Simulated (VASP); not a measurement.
# Si (Fd-3m) in VASP: notebook

The runs below take Si through electric field gradients, with PBE.

All numbers are computed with VASP 6.6.1; they aren't measurements. Logs are shortened: lines on timing, memory, paths and dates and some standing lists are left out, and cuts for length are marked.

## Step 1: The structure

It takes space group Fd-3m (No. 227, cubic). Conventional cell: a = 5.444 Å, b = 5.444 Å, c = 5.444 Å, α = 90.00°, β = 90.00°, γ = 90.00°. Si (site symmetry -43m) is surrounded by 4 Si at 2.36 Å.

## Step 2: Electric field gradients, PBE

Input file INCAR:

```
SYSTEM = Si
PREC     = Accurate       ! precision mode
ENCUT    = 520            ! plane-wave cutoff, eV
EDIFF    = 1E-8           ! SCF threshold, eV
ISMEAR   = -1             ! smearing method
SIGMA    = 0.05           ! smearing width, eV
LREAL    = .FALSE.        ! projectors in reciprocal space
LASPH    = .TRUE.         ! aspherical terms in the spheres
NELM     = 60             ! most SCF steps
ALGO     = Normal         ! electronic algorithm
ISIF     = 2              ! what is computed and relaxed
LWAVE    = .FALSE.        ! write WAVECAR
LCHARG   = .FALSE.        ! write CHGCAR
GGA      = PE             ! functional
LEFG     = .TRUE.       
NBANDS   = 11             ! bands
```

Input file KPOINTS:

```
regular mesh
0
G
  9 9 9
  0 0 0
```

Input file POSCAR:

```
Si
1.0
    0.0000000000      2.7218511865      2.7218511865
    2.7218511865      0.0000000000      2.7218511865
    2.7218511865      2.7218511865      0.0000000000
Si
2
Direct
    0.7500000000      0.7500000000      0.7500000000
    0.5000000000      0.5000000000      0.5000000000
```

Potentials or basis: VASP PAW PBE potentials, release 64 (Si).

On the command line:

```sh
$ cat potpaw_PBE.64/Si/POTCAR > POTCAR
$ mpirun -np 1 vasp_std > vasp.out
```

OUTCAR:

```text
SYSTEM = Si
   PREC = Accurate
   ENCUT = 520
   EDIFF = 1E-8
   ISMEAR = -1
   LREAL = .FALSE.
   LASPH = .TRUE.
   NELM = 60
   ISIF = 2
   GGA = PE

 ion  position               nearest neighbor table
   1  0.750  0.750  0.750-   2 2.36   2 2.36   2 2.36   2 2.36
   2  0.500  0.500  0.500-   1 2.36   1 2.36   1 2.36   1 2.36

  LATTYP: Found a face centered cubic cell.
 ALAT       =     5.4437023730

  Lattice vectors:

 A1 = (   0.0000000000,   2.7218511865,   2.7218511865)
 A2 = (   2.7218511865,   0.0000000000,   2.7218511865)
 A3 = (   2.7218511865,   2.7218511865,   0.0000000000)

Analysis of symmetry for initial positions (statically):
=====================================================================
 Subroutine PRICEL returns:
 Original cell was already a primitive cell.

 Routine SETGRP: Setting up the symmetry group for a
 face centered cubic supercell.

 Subroutine GETGRP returns: Found 48 space group operations
 (whereof 24 operations were pure point group operations)
 out of a pool of 48 trial point group operations.

The static configuration has the point symmetry T_d .
 The point group associated with its full space group is O_h .

Analysis of symmetry for dynamics (positions and initial velocities):
=====================================================================
 Subroutine PRICEL returns:
 Original cell was already a primitive cell.

 Routine SETGRP: Setting up the symmetry group for a
 face centered cubic supercell.

 Subroutine GETGRP returns: Found 48 space group operations
 (whereof 24 operations were pure point group operations)
 out of a pool of 48 trial point group operations.

The dynamic configuration has the point symmetry T_d .
 The point group associated with its full space group is O_h .

 Subroutine INISYM returns: Found 48 space group operations
 (whereof 24 operations are pure point group operations),
 and found     1 'primitive' translations

----------------------------------------------------------------------------------------

                                     Primitive cell

  volume of cell :      40.3295

  direct lattice vectors                    reciprocal lattice vectors
     0.000000000  2.721851186  2.721851186    -0.183698507  0.183698507  0.183698507
[... 137 lines left out ...]
 val. band max:        5.7540583069   @ k =   0.0000   0.0000   0.0000
 cond. band min:       6.3518820523   @ k =   0.4444   0.4444   0.0000
 fundamental gap:      0.5978237454
 Fermi energy:         6.0358479331

 k-point     1 :       0.0000    0.0000    0.0000
  band No.  band energies     occupation
      1      -6.1542      2.00000
      2       5.7541      1.99289
      3       5.7541      1.99289
      4       5.7541      1.99289
      5       8.3166      0.00000
      6       8.3166      0.00000
      7       8.3166      0.00000
      8       9.0453      0.00000
      9      13.4702      0.00000
     10      13.4702      0.00000
     11      13.6859      0.00000
[... 309 lines left out ...]
 k-point    24 :       0.4444    0.4444    0.0000
  band No.  band energies     occupation
      1      -2.8563      2.00000
      2      -1.1517      2.00000
      3       2.9724      2.00000
      4       2.9724      2.00000
      5       6.3519      0.00359
      6       6.7512      0.00000
      7      15.0588      0.00000
      8      15.0588      0.00000
      9      17.2543      0.00000
     10      17.4688      0.00000
     11      17.4689      0.00000

 [... further k-points ...]

------------------------ aborting loop because EDIFF is reached ----------------------------------------

  FORCE on cell =-STRESS in cart. coord.  units (eV):
  Direction    XX          YY          ZZ          XY          YZ          ZX
  --------------------------------------------------------------------------------------
  -------------------------------------------------------------------------------------
  Total        0.3159456      0.3159456      0.3159456      0.0000000      0.0000000      0.0000000
  in kB       12.5516201     12.5516201     12.5516201      0.0000000      0.0000000      0.0000000
  external PRESSURE =      12.5516201 kB  Pullay stress =       0.0000000 kB

 VOLUME and BASIS-vectors are now :
 -----------------------------------------------------------------------------
  energy-cutoff  :      520.00
  volume of cell :       40.33
      direct lattice vectors                 reciprocal lattice vectors
     0.000000000  2.721851186  2.721851186    -0.183698507  0.183698507  0.183698507
     2.721851186  0.000000000  2.721851186     0.183698507 -0.183698507  0.183698507
     2.721851186  2.721851186  0.000000000     0.183698507  0.183698507 -0.183698507

 POSITION                                       TOTAL-FORCE (eV/Angst)
 -----------------------------------------------------------------------------------
      4.08278      4.08278      4.08278         0.000000      0.000000      0.000000
      2.72185      2.72185      2.72185        -0.000000     -0.000000     -0.000000
 -----------------------------------------------------------------------------------
    total drift:                                0.000000     -0.000000     -0.000000

  FREE ENERGIE OF THE ION-ELECTRON SYSTEM (eV)
  ---------------------------------------------------
  free  energy   TOTEN  =       -10.8461017332 eV

  energy  without entropy=      -10.8460783199  energy(sigma->0) =      -10.84609003

 Electric field gradients (V/A^2)
---------------------------------------------------------------------
 ion       V_xx      V_yy      V_zz      V_xy      V_xz      V_yz
---------------------------------------------------------------------
   1      -0.000     0.000     0.000     0.000     0.000     0.000
   2       0.000     0.000     0.000     0.000     0.000     0.000
---------------------------------------------------------------------

 Electric field gradients after diagonalization (V/A^2)
 (convention: |V_zz| > |V_xx| > |V_yy|)
----------------------------------------------------------------------
 ion       V_xx      V_yy      V_zz     asymmetry (V_yy - V_xx)/ V_zz
----------------------------------------------------------------------
   1      -0.000    -0.000     0.000       0.000
   2      -0.000    -0.000     0.000       0.000
----------------------------------------------------------------------

           NMR quadrupolar parameters

 Cq : quadrupolar parameter    Cq=e*Q*V_zz/h
 eta: asymmetry parameters     (V_yy - V_xx)/ V_zz
 Q  : nuclear electric quadrupole moment in mb (millibarn)
----------------------------------------------------------------------
 ion       Cq(MHz)       eta       Q (mb)
----------------------------------------------------------------------
   1       0.000       0.000       1.000
   2       0.000       0.000       1.000
----------------------------------------------------------------------
```

stdout:

```text
POSCAR found type information on POSCAR Si
 POSCAR found :  1 types and       2 ions
 scaLAPACK will be used
 LDA part: xc-table for (Slater+PW92), standard interpolation
 POSCAR, INCAR and KPOINTS ok, starting setup
 FFT: planning ... GRIDC
 FFT: planning ... GRID_SOFT
 FFT: planning ... GRID
 WAVECAR not read
 entering main loop
ion   1

ion   2
```

It took 7.6 s on 1 thread of Intel Xeon 6975P-C (Granite Rapids), shared host; peak memory 0.16 GiB.

Results:

| Quantity | Value |
| --- | --- |
| Free energy | -10.8461 eV |
| Pressure | 1.3 GPa |
| Band gap on the k mesh | 0.60 eV, indirect (least direct gap 2.56 eV) |

Levels at points of the mesh, in eV from the valence-band top:
```
           k point  band 1  band 2  band 3  band 4  band 5  band 6  band 7  band 8  band 9
(0.00, 0.00, 0.00)  -11.91    0.00    0.00    0.00    2.56    2.56    2.56    3.29    7.72
```

Electric field gradients, principal values (V/Å²):
```csv
atom,Vxx,Vyy,Vzz
1 Si,0.000,0.000,0.000
2 Si,0.000,0.000,0.000
```

Caveat: an odd mesh through Γ misses points on the zone boundary, where band edges often lie.

[end of part 1 of 2]
